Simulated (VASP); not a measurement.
# Si (P6_3/mmc) in VASP: a series of runs

The runs below take Si through relaxation of cell and atoms, with PBE.

Everything below comes from runs of VASP 6.6.1. Logs are shortened: lines on timing, memory, paths and dates and some standing lists are left out, and cuts for length are marked.

**1. The cell of the first run**

It takes space group P6_3/mmc (No. 194, hexagonal). Conventional cell: a = 3.831 Å, b = 3.831 Å, c = 6.333 Å, α = 90.00°, β = 90.00°, γ = 120.00°. Within 3.1 Å of Si (site symmetry 3m) lie 4 Si at 2.35 to 2.37 Å.

**2. Relaxation of cell and atoms, PBE, target pressure 4 GPa, at which the enthalpy is minimised**

Contents of INCAR:

```
PREC = Accurate ; ENCUT = 600
EDIFF = 1E-7 ; ISMEAR = -1
SIGMA = 0.1 ; LREAL = F
LASPH = T ; NELM = 100
ALGO = Normal ; ISIF = 3
LWAVE = F ; LCHARG = F
GGA = PE ; IBRION = 2
NSW = 80 ; EDIFFG = -0.02
PSTRESS = 40.0
```

Contents of KPOINTS:

```
Automatic mesh
0
Gamma
  6 6 4
```

Contents of POSCAR:

```
Si
1.0
    3.8313174600      0.0000000000      0.0000000000
   -1.9156587300      3.3180182500      0.0000000000
    0.0000000000      0.0000000000      6.3326220000
Si
4
Direct
    0.3333333333      0.6666666667      0.0630095000
    0.6666666667      0.3333333333      0.5630095000
    0.3333333333      0.6666666667      0.4369905000
    0.6666666667      0.3333333333      0.9369905000
```

Potentials or basis: VASP PAW PBE potentials, release 64 (Si).

Command:

```bash
$ cat potpaw_PBE.64/Si/POTCAR > POTCAR
$ mpirun -np 1 vasp_std > vasp.out
```

OUTCAR:

```text
PREC = Accurate
   ENCUT = 600
   EDIFF = 1E-7
   ISMEAR = -1
   LREAL = F
   LASPH = T
   NELM = 100
   ISIF = 3
   GGA = PE
   IBRION = 2
   NSW = 80
   EDIFFG = -0.02
   PSTRESS = 40.0

 ion  position               nearest neighbor table
   1  0.333  0.667  0.063-   4 2.35   4 2.35   4 2.35   3 2.37
   2  0.667  0.333  0.563-   3 2.35   3 2.35   3 2.35   4 2.37
   3  0.333  0.667  0.437-   2 2.35   2 2.35   2 2.35   1 2.37
   4  0.667  0.333  0.937-   1 2.35   1 2.35   1 2.35   2 2.37

  LATTYP: Found a hexagonal cell.
 ALAT       =     3.8313174600
 C/A-ratio  =     1.6528575526

  Lattice vectors:

 A1 = (   3.8313174600,   0.0000000000,   0.0000000000)
 A2 = (  -1.9156587300,   3.3180182500,   0.0000000000)
 A3 = (   0.0000000000,   0.0000000000,   6.3326220000)

Analysis of symmetry for initial positions (statically):
=====================================================================
 Subroutine PRICEL returns:
 Original cell was already a primitive cell.

 Routine SETGRP: Setting up the symmetry group for a
 hexagonal supercell.

 Subroutine GETGRP returns: Found 24 space group operations
 (whereof 12 operations were pure point group operations)
 out of a pool of 24 trial point group operations.

The static configuration has the point symmetry D_3d.
 The point group associated with its full space group is D_6h.

Analysis of symmetry for dynamics (positions and initial velocities):
=====================================================================
 Subroutine PRICEL returns:
 Original cell was already a primitive cell.

 Routine SETGRP: Setting up the symmetry group for a
 hexagonal supercell.

 Subroutine GETGRP returns: Found 24 space group operations
 (whereof 12 operations were pure point group operations)
 out of a pool of 24 trial point group operations.

The dynamic configuration has the point symmetry D_3d.
 The point group associated with its full space group is D_6h.

 Subroutine INISYM returns: Found 24 space group operations
 (whereof 12 operations are pure point group operations),
 and found     1 'primitive' translations

----------------------------------------------------------------------------------------

                                     Primitive cell

  volume of cell :      80.5027

  direct lattice vectors                    reciprocal lattice vectors
[... 75 lines left out ...]
   NGX,Y,Z   is equivalent  to a cutoff of  13.89, 13.89, 14.18 a.u.
   NGXF,Y,Z  is equivalent  to a cutoff of  27.77, 27.77, 28.35 a.u.
 SYSTEM =  unknown system
   PREC   = accura    normal or accurate (medium, high low for compatibility)
   ISTART =      0    job   : 0-new  1-cont  2-samecut
   ICHARG =      2    charge: 1-file 2-atom 10-const
   ISPIN  =      1    spin polarized calculation?
   LNONCOLLINEAR =      F non collinear calculations
   LSORBIT =      F    spin-orbit coupling
   LASPH  =      T    aspherical Exc in radial PAW
   ENCUT  =  600.0 eV  44.10 Ry    6.64 a.u.   7.65  7.65 12.65*2*pi/ulx,y,z
   NELM   =    100;   NELMIN=  2; NELMDL= -5     # of ELM steps
   EDIFF  = 0.1E-06   stopping-criterion for ELM
   LREAL  =      F    real-space projection
   EDIFFG = -.2E-01   stopping-criterion for IOM
   NSW    =     80    number of steps for IOM
   IBRION =      2    ionic relax: 0-MD 1-quasi-New 2-CG
   NFREE  =      1    steps in history (QN), initial steepest desc. (CG)
   ISIF   =      3    stress and relaxation
   ISYM   =      2    0-nonsym 1-usesym 2-fastsym
   POTIM  = 0.5000    time-step for ionic-motion
   TEBEG  =    0.0;   TEEND  =   0.0 temperature during run
   PSTRESS=   40.0 pullay stress
   NELECT =      16.0000    total number of electrons
   NUPDOWN=      -1.0000    fix difference up-down
   EMIN   =  10.00;   EMAX   =-10.00  energy-range for DOS
   EFERMI =   0.00;   METHOD = LEGACY
   ISMEAR =    -1;   SIGMA  =   0.10  broadening in eV -4-tet -1-fermi 0-gaus
   EFERMI_NEDOS =   21; number of points for ismear=-14 and -15
   IALGO  =     38    algorithm
   IMIX   =      4    mixing-type and parameters
     AMIX     =   0.40;   BMIX     =  1.00
     AMIX_MAG =   1.60;   BMIX_MAG =  1.00
  volume/ion in A,a.u.               =      20.13       135.81
  Fermi-wavevector in a.u.,A,eV,Ry     =   0.955384  1.805414 12.418837  0.912759
  Thomas-Fermi vector in A             =   2.084217
   LORBIT       =      0    0 simple, 1 ext, 2 COOP (PROOUT), +10 PAW based schemes
   GGA     = PE    functional components
   LHFCALC =     F    Hartree Fock is set to
   AEXX    =    0.0000 exact exchange contribution
   IVDW    =     0    specifies the selected vdW correction
   LEPSILON=     F    determine dielectric tensor
   LRPA    =     F    only Hartree local field effects (RPA)
 conjugate gradient relaxation of ions
 non-spin polarized calculation
  energy-cutoff  :      600.00
  volume of cell :       80.50
 maximum number of plane-waves:      2738
 NGX is ok and might be reduce to    32
   NGX = 15   NGY = 15   NGZ = 25

--------------------------------------- Ionic step        1  -------------------------------------------

 number of electron      16.0000000 magnetization

 Free energy of the ion-electron system (eV)
  ---------------------------------------------------
  ext. energy  EPLUGINS =         0.00000000
  ---------------------------------------------------
  free energy    TOTEN  =       -21.62580528 eV

  energy without entropy =      -21.62181983  energy(sigma->0) =      -21.62381255

------------------------ aborting loop because EDIFF is reached ----------------------------------------

  FORCE on cell =-STRESS in cart. coord.  units (eV):
  Direction    XX          YY          ZZ          XY          YZ          ZX
  --------------------------------------------------------------------------------------
  -------------------------------------------------------------------------------------
  Total        0.7462150      0.7462150      0.6152584      0.0000000      0.0000000      0.0000000
  in kB       14.8512877     14.8512877     12.2449672      0.0000000      0.0000000      0.0000000
  external PRESSURE =     -26.0174858 kB  Pullay stress =      40.0000000 kB
[... 67 lines left out ...]
--------------------------------------- Ionic step        3  -------------------------------------------

 number of electron      16.0000000 magnetization

 Free energy of the ion-electron system (eV)
  ---------------------------------------------------
  ext. energy  EPLUGINS =         0.00000000
  ---------------------------------------------------
  free energy    TOTEN  =       -21.59150097 eV

  energy without entropy =      -21.58690986  energy(sigma->0) =      -21.58920542

 E-fermi :   6.4410     XC(G=0):  -9.4844

 val. band max:        6.3070726781   @ k =   0.0000   0.0000   0.0000
 cond. band min:       6.6634440340   @ k =   0.5000   0.0000   0.0000
 fundamental gap:      0.3563713558
 Fermi energy:         6.4409890922

 k-point     1 :       0.0000    0.0000    0.0000
  band No.  band energies     occupation
      1      -6.0766      2.00000
      2      -3.7222      2.00000
      3      -1.0427      2.00000
      4       4.7452      2.00000
      5       4.7452      2.00000
      6       5.9449      1.98608
      7       6.3071      1.58470
      8       6.3071      1.58470
      9       7.3977      0.00014
     10       8.2891      0.00000
     11       8.2891      0.00000
     12       8.7004      0.00000
[... 333 lines left out ...]
  energy  without entropy=      -21.5869098618  energy(sigma->0) =      -21.58920542

  enthalpy is  TOTEN    =       -19.6332153916 eV   P V=        1.9582855832

 reached required accuracy - stopping structural energy minimisation
```

CONTCAR:

```text
Si
   1.00000000000000
     3.7993824491225090    0.0000000000000000    0.0000000000000000
    -1.8996912245612545    3.2903617193094732   -0.0000000000000000
     0.0000000000000000    0.0000000000000000    6.2743676330929938
  Si
     4
Direct
     0.3333333332999970    0.6666666667000030    0.0629673187421758
     0.6666666667000030    0.3333333332999970    0.5629673187421758
     0.3333333332999970    0.6666666667000030    0.4370326812578242
     0.6666666667000030    0.3333333332999970    0.9370326812578242

  0.00000000E+00  0.00000000E+00  0.00000000E+00
  0.00000000E+00  0.00000000E+00  0.00000000E+00
  0.00000000E+00  0.00000000E+00  0.00000000E+00
  0.00000000E+00  0.00000000E+00  0.00000000E+00
```

Run time: 44 s. Hardware: 1 thread of Intel Xeon 6975P-C, shared host; peak memory 0.22 GiB.

Results:

```yaml
Free_energy: -21.5915 eV
Relaxed_volume: 19.61 Å³/atom
Relaxed_cell: a = 3.799 Å, b = 3.799 Å, c = 6.274 Å, α = 90.00°, β = 90.00°, γ = 120.00°
Space_group_after_relaxing_to_0.05_Å: P6_3/mmc (No. 194)
Energy_change_on_relaxing_the_enthalpy_is_what_falls: +8.6 meV/atom
Ionic_steps: 3
Pressure_after_relaxing: 4.0 GPa
Band_gap_on_the_k_mesh: 0.36 eV, indirect (least direct gap 1.09 eV)
```

Forces on the atoms (eV/Å):
```
Si   0.000  0.000 -0.003
Si   0.000  0.000 -0.003
Si   0.000  0.000  0.003
Si   0.000  0.000  0.003
```

The path:
| step | energy change (eV) | largest force (eV/Å) | pressure (GPa) | volume (Å³) |
| --- | --- | --- | --- | --- |
| 1 | 0.0000 | 0.0103 | 1.40 | 80.50 |
| 2 | 0.0886 | 0.0032 | 6.40 | 76.75 |
| 3 | 0.0343 | 0.0026 | 4.00 | 78.44 |

Final structure:
```yaml
crystal:
  lattice:
    - [3.79938, 0.00000, 0.00000]
    - [-1.89969, 3.29036, 0.00000]
    - [0.00000, 0.00000, 6.27437]
  atoms:
    - { symbol: Si, position: [0.33333, 0.66667, 0.06297] }
    - { symbol: Si, position: [0.66667, 0.33333, 0.56297] }
    - { symbol: Si, position: [0.33333, 0.66667, 0.43703] }
    - { symbol: Si, position: [0.66667, 0.33333, 0.93703] }
```

Caveat: the cell is relaxed towards a set pressure, so the enthalpy falls and the energy may rise.

**3. Relaxation of cell and atoms, PBE, target pressure 6 GPa, at which the enthalpy is minimised**

Contents of INCAR:

```
SYSTEM = Si
  PREC = Accurate
  ENCUT = 600
  EDIFF = 1E-6
  ISMEAR = -1
  SIGMA = 0.1
  LREAL = .FALSE.
  LASPH = .TRUE.
  NELM = 60
  ALGO = Normal
  ISIF = 3
  LWAVE = .FALSE.
  LCHARG = .FALSE.
  GGA = PE
  IBRION = 2
  NSW = 80
  EDIFFG = -0.02
  PSTRESS = 60.0
```

Contents of KPOINTS:

```
Automatic mesh
0
G
  6 6 4
  0 0 0
```

POSCAR is that of step 2.

Potentials or basis: VASP PAW PBE potentials, release 64 (Si).

Command:

```bash
$ cat potpaw_PBE.64/Si/POTCAR > POTCAR
$ mpirun -np 1 vasp_std > vasp.out
```

Run time: 38 s. Hardware: 1 thread of Intel Xeon 6975P-C, shared host; peak memory 0.22 GiB.

Results (log left out):

- Free energy: -21.5479 eV
- Relaxed volume: 19.26 Å³/atom
- Relaxed cell: a = 3.777 Å, b = 3.777 Å, c = 6.237 Å, α = 90.00°, β = 90.00°, γ = 120.00°
- Space group after relaxing (to 0.05 Å): P6_3/mmc (No. 194)
- Energy change on relaxing (the enthalpy is what falls): +19.5 meV/atom
- Ionic steps: 3
- Pressure after relaxing: 6.0 GPa
- Largest force after relaxing: 0.005 eV/Å
- Band gap on the k mesh: 0.31 eV, indirect (least direct gap 1.14 eV)

Forces in eV/Å, atoms in the order of the input:
```
Si   0.000  0.000  0.005
Si   0.000  0.000  0.005
Si   0.000  0.000 -0.005
Si   0.000  0.000 -0.005
```

Stress tensor (GPa, compression positive):
```
6.01 0.00 0.00
0.00 6.01 0.00
0.00 0.00 5.92
```

The path:
```csv
step,energy change (eV),largest force (eV/Å),pressure (GPa),volume (Å³)
1,0.0000,0.0102,1.40,80.50
2,0.2389,0.0194,10.98,73.96
3,0.0779,0.0048,5.98,77.03
```

Final structure:
```xyz
4
Lattice="3.7765 0.0000 0.0000 -1.8883 3.2706 0.0000 0.0000 0.0000 6.2368" Properties=species:S:1:pos:R:3 pbc="T T T"
Si    0.0000    2.1804    0.3927
Si    1.8883    1.0902    3.5112
Si    0.0000    2.1804    2.7257
Si    1.8883    1.0902    5.8441
```

Levels at points of the mesh, in eV from the valence-band top:
| k point | band 4 | band 5 | band 6 | band 7 | band 8 | band 9 | band 10 | band 11 | band 12 |
| --- | --- | --- | --- | --- | --- | --- | --- | --- | --- |
| (0.00, 0.00, 0.00) | -1.59 | -1.59 | -0.37 | 0.00 | 0.00 | 1.14 | 1.97 | 1.97 | 2.41 |
| (0.50, 0.00, 0.00) | -6.10 | -4.87 | -3.19 | -3.15 | -1.50 | 0.31 | 2.40 | 2.94 | 3.07 |
| (0.00, 0.00, 0.50) | -4.34 | -0.97 | -0.97 | -0.97 | -0.97 | 1.92 | 1.92 | 2.97 | 2.97 |
| (0.50, 0.00, 0.50) | -7.45 | -2.54 | -2.54 | -2.53 | -2.53 | 0.91 | 0.91 | 1.58 | 1.58 |

Caveat: the cell is relaxed towards a set pressure, so the enthalpy falls and the energy may rise.

(Continued in part 2 of 2.)
